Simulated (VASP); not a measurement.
# Sc3Pb (I4/mmm) in VASP: further runs

Sc3Pb is run at these levels: PBEsol; tasks: single point.

All numbers are computed with VASP 6.6.1; they aren't measurements. Logs are shortened: lines on timing, memory, paths and dates and some standing lists are left out, and cuts for length are marked.

**1. The cell of the first run**

Symmetry: I4/mmm, No. 139, tetragonal system. Conventional cell: a = 4.365 Å, b = 4.365 Å, c = 9.952 Å, α = 90.00°, β = 90.00°, γ = 90.00°. Within 4.1 Å of Sc (site symmetry -4m2) lie 8 Sc at 3.09 to 3.31 Å and 4 Pb at 3.31 Å. Within 4.1 Å of Sc (site symmetry 4/mmm) lie 4 Pb at 3.09 Å and 8 Sc at 3.31 Å. Pb (site symmetry 4/mmm) has 12 Sc at 3.09 to 3.31 Å within 4.1 Å.

**2. Single point, PBEsol**

Contents of INCAR:

```
  PREC = Accurate
  ENCUT = 500
  EDIFF = 1E-6
  ISMEAR = -1
  SIGMA = 0.05
  LREAL = False
  LASPH = True
  NELM = 120
  ALGO = Normal
  ISIF = 2
  LWAVE = False
  LCHARG = False
  GGA = PS
  NBANDS = 32
  GGA_COMPAT = False
```

Contents of KPOINTS:

```
regular mesh
0
Gamma
  7 7 7
```

Contents of POSCAR:

```
Sc3Pb
1.0
   -2.1824780000      2.1824780000      4.9761810000
    2.1824780000     -2.1824780000      4.9761810000
    2.1824780000      2.1824780000     -4.9761810000
Sc Pb
3 1
Direct
    0.7500000000      0.2500000000      0.5000000000
    0.2500000000      0.7500000000      0.5000000000
    0.5000000000      0.5000000000      0.0000000000
    0.0000000000      0.0000000000      0.0000000000
```

Potentials or basis: VASP PAW PBE potentials, release 64 (Sc_sv, Pb_d).

On the command line:

```
$ cat potpaw_PBE.64/Sc_sv/POTCAR potpaw_PBE.64/Pb_d/POTCAR > POTCAR
$ mpirun -np 1 vasp_std > vasp.out
```

OUTCAR:

```text
PREC = Accurate
   ENCUT = 500
   EDIFF = 1E-6
   ISMEAR = -1
   LREAL = False
   LASPH = True
   NELM = 120
   ISIF = 2
   GGA = PS

 ion  position               nearest neighbor table
   1  0.750  0.250  0.500-   2 3.09   2 3.09   2 3.09   2 3.09   4 3.31   3 3.31   4 3.31   3 3.31
                             3 3.31   3 3.31   4 3.31   4 3.31
   2  0.250  0.750  0.500-   1 3.09   1 3.09   1 3.09   1 3.09   4 3.31   3 3.31   4 3.31   3 3.31
                             4 3.31   4 3.31   3 3.31   3 3.31
   3  0.500  0.500  0.000-   4 3.09   4 3.09   4 3.09   4 3.09   2 3.31   1 3.31   2 3.31   1 3.31
                             2 3.31   2 3.31   1 3.31   1 3.31
   4  0.000  0.000  0.000-   3 3.09   3 3.09   3 3.09   3 3.09   2 3.31   1 3.31   2 3.31   1 3.31
                             1 3.31   1 3.31   2 3.31   2 3.31

  LATTYP: Found a body centered tetragonal cell.
 ALAT       =     4.3649560000
 C/A-ratio  =     2.2800600968

  Lattice vectors:

 A1 = (  -2.1824780000,   2.1824780000,   4.9761810000)
 A2 = (   2.1824780000,  -2.1824780000,   4.9761810000)
 A3 = (   2.1824780000,   2.1824780000,  -4.9761810000)

Analysis of symmetry for initial positions (statically):
=====================================================================
 Subroutine PRICEL returns:
 Original cell was already a primitive cell.

 Routine SETGRP: Setting up the symmetry group for a
 body centered tetragonal supercell.

 Subroutine GETGRP returns: Found 16 space group operations
 (whereof 16 operations were pure point group operations)
 out of a pool of 16 trial point group operations.

The static configuration has the point symmetry D_4h.

Analysis of symmetry for dynamics (positions and initial velocities):
=====================================================================
 Subroutine PRICEL returns:
 Original cell was already a primitive cell.

 Routine SETGRP: Setting up the symmetry group for a
 body centered tetragonal supercell.

 Subroutine GETGRP returns: Found 16 space group operations
 (whereof 16 operations were pure point group operations)
 out of a pool of 16 trial point group operations.

The dynamic configuration has the point symmetry D_4h.

 Subroutine INISYM returns: Found 16 space group operations
 (whereof 16 operations are pure point group operations),
 and found     1 'primitive' translations

----------------------------------------------------------------------------------------

                                     Primitive cell

  volume of cell :      94.8104

  direct lattice vectors                    reciprocal lattice vectors
    -2.182478000  2.182478000  4.976181000     0.000000000  0.229097384  0.100478660
     2.182478000 -2.182478000  4.976181000     0.229097384  0.000000000  0.100478660
     2.182478000  2.182478000 -4.976181000     0.229097384  0.229097384  0.000000000

  length of vectors
     5.855663736  5.855663736  5.855663736     0.250163092  0.250163092  0.323992627

  position of ions in fractional coordinates (direct lattice)
     0.750000000  0.250000000  0.500000000
     0.250000000  0.750000000  0.500000000
     0.500000000  0.500000000  0.000000000
     0.000000000  0.000000000  0.000000000

  ion indices of the primitive-cell ions
   primitive index   ion index
                 1           1
                 2           2
                 3           3
                 4           4

----------------------------------------------------------------------------------------

 KPOINTS: regular mesh

Automatic generation of k-mesh.
 Grid dimensions read from file:
 generate k-points for:    7    7    7

 Generating k-lattice:

  Cartesian coordinates                     Fractional coordinates (reciprocal lattice)
     0.000000000  0.032728198  0.014354094     0.142857143  0.000000000  0.000000000
     0.032728198  0.000000000  0.014354094     0.000000000  0.142857143  0.000000000
     0.032728198  0.032728198  0.000000000     0.000000000  0.000000000  0.142857143

  Length of vectors
     0.035737585  0.035737585  0.046284661

  Shift w.r.t. Gamma in fractional coordinates (k-lattice)
     0.000000000  0.000000000  0.000000000

 Subroutine IBZKPT returns following result:
 ===========================================

 Found     40 irreducible k-points:

 Following reciprocal coordinates:
            Coordinates               Weight
  0.000000  0.000000  0.000000      1.000000
  0.142857 -0.000000  0.000000      8.000000
  0.285714  0.000000 -0.000000      8.000000
  0.428571 -0.000000  0.000000      8.000000
  0.142857  0.142857  0.000000      8.000000
  0.285714  0.142857  0.000000     16.000000
[... 16 lines left out ...]
 -0.142857  0.285714  0.142857      8.000000
 -0.428571  0.428571  0.142857      8.000000
 [... further k-points ...]
   k-points           NKPTS =     40   k-points in BZ     NKDIM =     40   number of bands    NBANDS=     32
   number of dos      NEDOS =    301   number of ions     NIONS =      4
   total plane-waves  NPLWV = 110592
   dimension x,y,z NGX =    48 NGY =   48 NGZ =   48
   dimension x,y,z NGXF=    96 NGYF=   96 NGZF=   96
   ions per type =               3   1
   NGX,Y,Z   is equivalent  to a cutoff of  13.63, 13.63, 13.63 a.u.
   NGXF,Y,Z  is equivalent  to a cutoff of  27.25, 27.25, 27.25 a.u.
 SYSTEM =  unknown system
   PREC   = accura    normal or accurate (medium, high low for compatibility)
   ISTART =      0    job   : 0-new  1-cont  2-samecut
   ICHARG =      2    charge: 1-file 2-atom 10-const
   ISPIN  =      1    spin polarized calculation?
   LNONCOLLINEAR =      F non collinear calculations
   LSORBIT =      F    spin-orbit coupling
   LASPH  =      T    aspherical Exc in radial PAW
   ENCUT  =  500.0 eV  36.75 Ry    6.06 a.u.  10.68 10.68 10.68*2*pi/ulx,y,z
   NELM   =    120;   NELMIN=  2; NELMDL= -5     # of ELM steps
   EDIFF  = 0.1E-05   stopping-criterion for ELM
   LREAL  =      F    real-space projection
   EDIFFG = 0.1E-04   stopping-criterion for IOM
   NSW    =      0    number of steps for IOM
   IBRION =     -1    ionic relax: 0-MD 1-quasi-New 2-CG
   NFREE  =      0    steps in history (QN), initial steepest desc. (CG)
   ISIF   =      2    stress and relaxation
   ISYM   =      2    0-nonsym 1-usesym 2-fastsym
   POTIM  = 0.5000    time-step for ionic-motion
   TEBEG  =    0.0;   TEEND  =   0.0 temperature during run
   PSTRESS=    0.0 pullay stress
   NELECT =      47.0000    total number of electrons
   NUPDOWN=      -1.0000    fix difference up-down
   EMIN   =  10.00;   EMAX   =-10.00  energy-range for DOS
   EFERMI =   0.00;   METHOD = LEGACY
   ISMEAR =    -1;   SIGMA  =   0.05  broadening in eV -4-tet -1-fermi 0-gaus
   EFERMI_NEDOS =   21; number of points for ismear=-14 and -15
   IALGO  =     38    algorithm
   IMIX   =      4    mixing-type and parameters
     AMIX     =   0.40;   BMIX     =  1.00
     AMIX_MAG =   1.60;   BMIX_MAG =  1.00
  volume/ion in A,a.u.               =      23.70       159.95
  Fermi-wavevector in a.u.,A,eV,Ry     =   1.295653  2.448430 22.840339  1.678718
  Thomas-Fermi vector in A             =   2.427159
   LORBIT       =      0    0 simple, 1 ext, 2 COOP (PROOUT), +10 PAW based schemes
   GGA     = PS    functional components
   LHFCALC =     F    Hartree Fock is set to
   AEXX    =    0.0000 exact exchange contribution
   IVDW    =     0    specifies the selected vdW correction
   LEPSILON=     F    determine dielectric tensor
   LRPA    =     F    only Hartree local field effects (RPA)
 non-spin polarized calculation
  energy-cutoff  :      500.00
  volume of cell :       94.81
 maximum number of plane-waves:      2424
 NGX is ok and might be reduce to    48
   NGX = 21   NGY = 21   NGZ = 21

 number of electron      47.0000000 magnetization

 Free energy of the ion-electron system (eV)
  ---------------------------------------------------
  ext. energy  EPLUGINS =         0.00000000
  ---------------------------------------------------
  free energy    TOTEN  =       -25.08042281 eV

  energy without entropy =      -25.02823379  energy(sigma->0) =      -25.05432830

 E-fermi :   5.4216     XC(G=0): -10.5019

 val. band max:        5.4207009808   @ k =   0.1429   0.1429   0.0000
 cond. band min:       5.4537949206   @ k =  -0.4286   0.4286   0.2857
 fundamental gap:      0.0330939398
 Fermi energy:         5.4216060149

 k-point     1 :       0.0000    0.0000    0.0000
  band No.  band energies     occupation
      1     -44.0211      2.00000
      2     -43.9604      2.00000
      3     -43.8938      2.00000
      4     -22.8260      2.00000
      5     -22.8162      2.00000
      6     -22.8162      2.00000
[... 24 lines left out ...]
     31       8.2971      0.00000
     32       8.3007      0.00000

 k-point     2 :       0.1429   -0.0000    0.0000
  band No.  band energies     occupation
      1     -44.0189      2.00000
      2     -43.9585      2.00000
      3     -43.8976      2.00000
      4     -22.8281      2.00000
      5     -22.8111      2.00000
      6     -22.8099      2.00000
[... 24 lines left out ...]
     31       7.9424      0.00000
     32       8.1329      0.00000

 k-point     3 :       0.2857    0.0000   -0.0000
  band No.  band energies     occupation
      1     -44.0143      2.00000
      2     -43.9520      2.00000
      3     -43.9084      2.00000
      4     -22.8270      2.00000
      5     -22.8071      2.00000
      6     -22.8060      2.00000
[... 24 lines left out ...]
     31       7.8418      0.00000
     32       7.9803      0.00000

 k-point     4 :       0.4286   -0.0000    0.0000
  band No.  band energies     occupation
      1     -44.0109      2.00000
      2     -43.9398      2.00000
      3     -43.9237      2.00000
      4     -22.8409      2.00000
      5     -22.8062      2.00000
      6     -22.7624      2.00000
[... 654 lines left out ...]
     31       7.7307      0.00000
     32       7.7643      0.00000

 k-point    23 :      -0.1429    0.2857    0.1429
  band No.  band energies     occupation
      1     -44.0116      2.00000
      2     -43.9387      2.00000
      3     -43.9241      2.00000
      4     -22.8356      2.00000
      5     -22.8020      2.00000
      6     -22.7792      2.00000
[... 24 lines left out ...]
     31       7.4975      0.00000
     32       7.6570      0.00000

 k-point    24 :      -0.4286    0.4286    0.1429
  band No.  band energies     occupation
      1     -44.0087      2.00000
      2     -43.9381      2.00000
      3     -43.9269      2.00000
      4     -22.8694      2.00000
      5     -22.8367      2.00000
      6     -22.8238      2.00000
[... 24 lines left out ...]
     31       7.8445      0.00000
     32       8.1460      0.00000

 [... further k-points ...]

------------------------ aborting loop because EDIFF is reached ----------------------------------------

  FORCE on cell =-STRESS in cart. coord.  units (eV):
  Direction    XX          YY          ZZ          XY          YZ          ZX
  --------------------------------------------------------------------------------------
  -------------------------------------------------------------------------------------
  Total       -1.2689913     -1.2689913     -1.5018922      0.0000000      0.0000000      0.0000000
  in kB      -21.4443708    -21.4443708    -25.3801059      0.0000000      0.0000000      0.0000000
  external PRESSURE =     -22.7562825 kB  Pullay stress =       0.0000000 kB

 VOLUME and BASIS-vectors are now :
 -----------------------------------------------------------------------------
  energy-cutoff  :      500.00
  volume of cell :       94.81
      direct lattice vectors                 reciprocal lattice vectors
    -2.182478000  2.182478000  4.976181000     0.000000000  0.229097384  0.100478660
     2.182478000 -2.182478000  4.976181000     0.229097384  0.000000000  0.100478660
     2.182478000  2.182478000 -4.976181000     0.229097384  0.229097384  0.000000000

 POSITION                                       TOTAL-FORCE (eV/Angst)
 -----------------------------------------------------------------------------------
     -0.00000      2.18248      2.48809        -0.000000      0.000000     -0.000000
      2.18248     -0.00000      2.48809         0.000000     -0.000000     -0.000000
      0.00000      0.00000      4.97618        -0.000000     -0.000000      0.000000
      0.00000      0.00000      0.00000        -0.000000     -0.000000      0.000000
 -----------------------------------------------------------------------------------
    total drift:                                0.000000     -0.000000      0.000000

  FREE ENERGIE OF THE ION-ELECTRON SYSTEM (eV)
  ---------------------------------------------------
  free  energy   TOTEN  =       -25.0804228149 eV

  energy  without entropy=      -25.0282337876  energy(sigma->0) =      -25.05432830
```

Wall time 4.4 min (1 thread of Intel Xeon 8481C, shared host); peak memory 0.37 GiB.

Results:

* Free energy: -25.0804 eV
* Pressure: -2.3 GPa
* Band gap on the k mesh: zero (an odd number of electrons rules out a gap without spin polarisation)

Stress tensor (GPa, compression positive):
```
-2.14  0.00  0.00
 0.00 -2.14  0.00
 0.00  0.00 -2.54
```

Caveat: the PAW data sets were made with another functional, which shifts forces and pressure a little; spin-orbit coupling is left out, which moves the levels of the heavy elements.

**3. Single point, PBEsol**

Contents of INCAR:

```
SYSTEM = Sc3Pb
PREC = Accurate
ENCUT = 500
EDIFF = 1E-6
ISMEAR = -1
SIGMA = 0.05
LREAL = .FALSE.
LASPH = .TRUE.
NELM = 120
ALGO = Normal
ISIF = 2
LWAVE = .FALSE.
LCHARG = .TRUE.
GGA = PS
LELF = .TRUE.
LVHAR = .TRUE.
NBANDS = 32
GGA_COMPAT = .FALSE.
```

Contents of KPOINTS:

```
Automatic mesh
0
G
  7 7 7
  0 0 0
```

POSCAR is that of step 2.

Potentials or basis: VASP PAW PBE potentials, release 64 (Sc_sv, Pb_d).

On the command line:

```
$ cat potpaw_PBE.64/Sc_sv/POTCAR potpaw_PBE.64/Pb_d/POTCAR > POTCAR
$ mpirun -np 1 vasp_std > vasp.out
```

OUTCAR:

```text
SYSTEM = Sc3Pb
   PREC = Accurate
   ENCUT = 500
   EDIFF = 1E-6
   ISMEAR = -1
   LREAL = .FALSE.
   LASPH = .TRUE.
   NELM = 120
   ISIF = 2
   GGA = PS

 ion  position               nearest neighbor table
   1  0.750  0.250  0.500-   2 3.09   2 3.09   2 3.09   2 3.09   4 3.31   3 3.31   4 3.31   3 3.31
                             3 3.31   3 3.31   4 3.31   4 3.31
   2  0.250  0.750  0.500-   1 3.09   1 3.09   1 3.09   1 3.09   4 3.31   3 3.31   4 3.31   3 3.31
                             4 3.31   4 3.31   3 3.31   3 3.31
   3  0.500  0.500  0.000-   4 3.09   4 3.09   4 3.09   4 3.09   2 3.31   1 3.31   2 3.31   1 3.31
                             2 3.31   2 3.31   1 3.31   1 3.31
   4  0.000  0.000  0.000-   3 3.09   3 3.09   3 3.09   3 3.09   2 3.31   1 3.31   2 3.31   1 3.31
                             1 3.31   1 3.31   2 3.31   2 3.31

  LATTYP: Found a body centered tetragonal cell.
 ALAT       =     4.3649560000
 C/A-ratio  =     2.2800600968

  Lattice vectors:

 A1 = (  -2.1824780000,   2.1824780000,   4.9761810000)
 A2 = (   2.1824780000,  -2.1824780000,   4.9761810000)
 A3 = (   2.1824780000,   2.1824780000,  -4.9761810000)

Analysis of symmetry for initial positions (statically):
[... 179 lines left out ...]
 val. band max:        5.4207009808   @ k =   0.1429   0.1429   0.0000
 cond. band min:       5.4537949206   @ k =  -0.4286   0.4286   0.2857
 fundamental gap:      0.0330939398
 Fermi energy:         5.4216060149

 k-point     1 :       0.0000    0.0000    0.0000
  band No.  band energies     occupation
      1     -44.0211      2.00000
      2     -43.9604      2.00000
      3     -43.8938      2.00000
      4     -22.8260      2.00000
      5     -22.8162      2.00000
      6     -22.8162      2.00000
[... 829 lines left out ...]
     31       7.8445      0.00000
     32       8.1460      0.00000

 [... further k-points ...]

------------------------ aborting loop because EDIFF is reached ----------------------------------------

  FORCE on cell =-STRESS in cart. coord.  units (eV):
  Direction    XX          YY          ZZ          XY          YZ          ZX
  --------------------------------------------------------------------------------------
  -------------------------------------------------------------------------------------
  Total       -1.2689913     -1.2689913     -1.5018922      0.0000000      0.0000000      0.0000000
  in kB      -21.4443708    -21.4443708    -25.3801059      0.0000000      0.0000000      0.0000000
  external PRESSURE =     -22.7562825 kB  Pullay stress =       0.0000000 kB

 VOLUME and BASIS-vectors are now :
 -----------------------------------------------------------------------------
  energy-cutoff  :      500.00
  volume of cell :       94.81
      direct lattice vectors                 reciprocal lattice vectors
    -2.182478000  2.182478000  4.976181000     0.000000000  0.229097384  0.100478660
     2.182478000 -2.182478000  4.976181000     0.229097384  0.000000000  0.100478660
     2.182478000  2.182478000 -4.976181000     0.229097384  0.229097384  0.000000000

 POSITION                                       TOTAL-FORCE (eV/Angst)
 -----------------------------------------------------------------------------------
     -0.00000      2.18248      2.48809        -0.000000      0.000000     -0.000000
      2.18248     -0.00000      2.48809         0.000000     -0.000000     -0.000000
      0.00000      0.00000      4.97618        -0.000000     -0.000000      0.000000
      0.00000      0.00000      0.00000        -0.000000     -0.000000      0.000000
 -----------------------------------------------------------------------------------
    total drift:                                0.000000     -0.000000      0.000000

  FREE ENERGIE OF THE ION-ELECTRON SYSTEM (eV)
  ---------------------------------------------------
  free  energy   TOTEN  =       -25.0804228149 eV

  energy  without entropy=      -25.0282337876  energy(sigma->0) =      -25.05432830
```

stdout:

```text
POSCAR found type information on POSCAR ScPb
 POSCAR found :  2 types and       4 ions
 scaLAPACK will be used
 -----------------------------------------------------------------------------
|                                                                             |
|                                                                             |
|     You enforced a specific xc type in the INCAR file but a different       |
|     I HOPE YOU KNOW WHAT YOU ARE DOING!                                     |
|                                                                             |
 -----------------------------------------------------------------------------

 LDA part: xc-table for (Slater+PW92), standard interpolation
 POSCAR, INCAR and KPOINTS ok, starting setup
 FFT: planning ... GRIDC
 FFT: planning ... GRID_SOFT
 FFT: planning ... GRID
 WAVECAR not read
 entering main loop
```

Wall time 4 min (1 thread of Intel Xeon 8481C, shared host); peak memory 0.37 GiB.

What came out:

* Free energy: -25.0804 eV
* Pressure: -2.3 GPa
* Band gap on the k mesh: zero (an odd number of electrons rules out a gap without spin polarisation)

Caveat: the PAW data sets were made with another functional, which shifts forces and pressure a little; spin-orbit coupling is left out, which moves the levels of the heavy elements.

The gap in the log of VASP goes by the Fermi energy; the results here count the filled bands.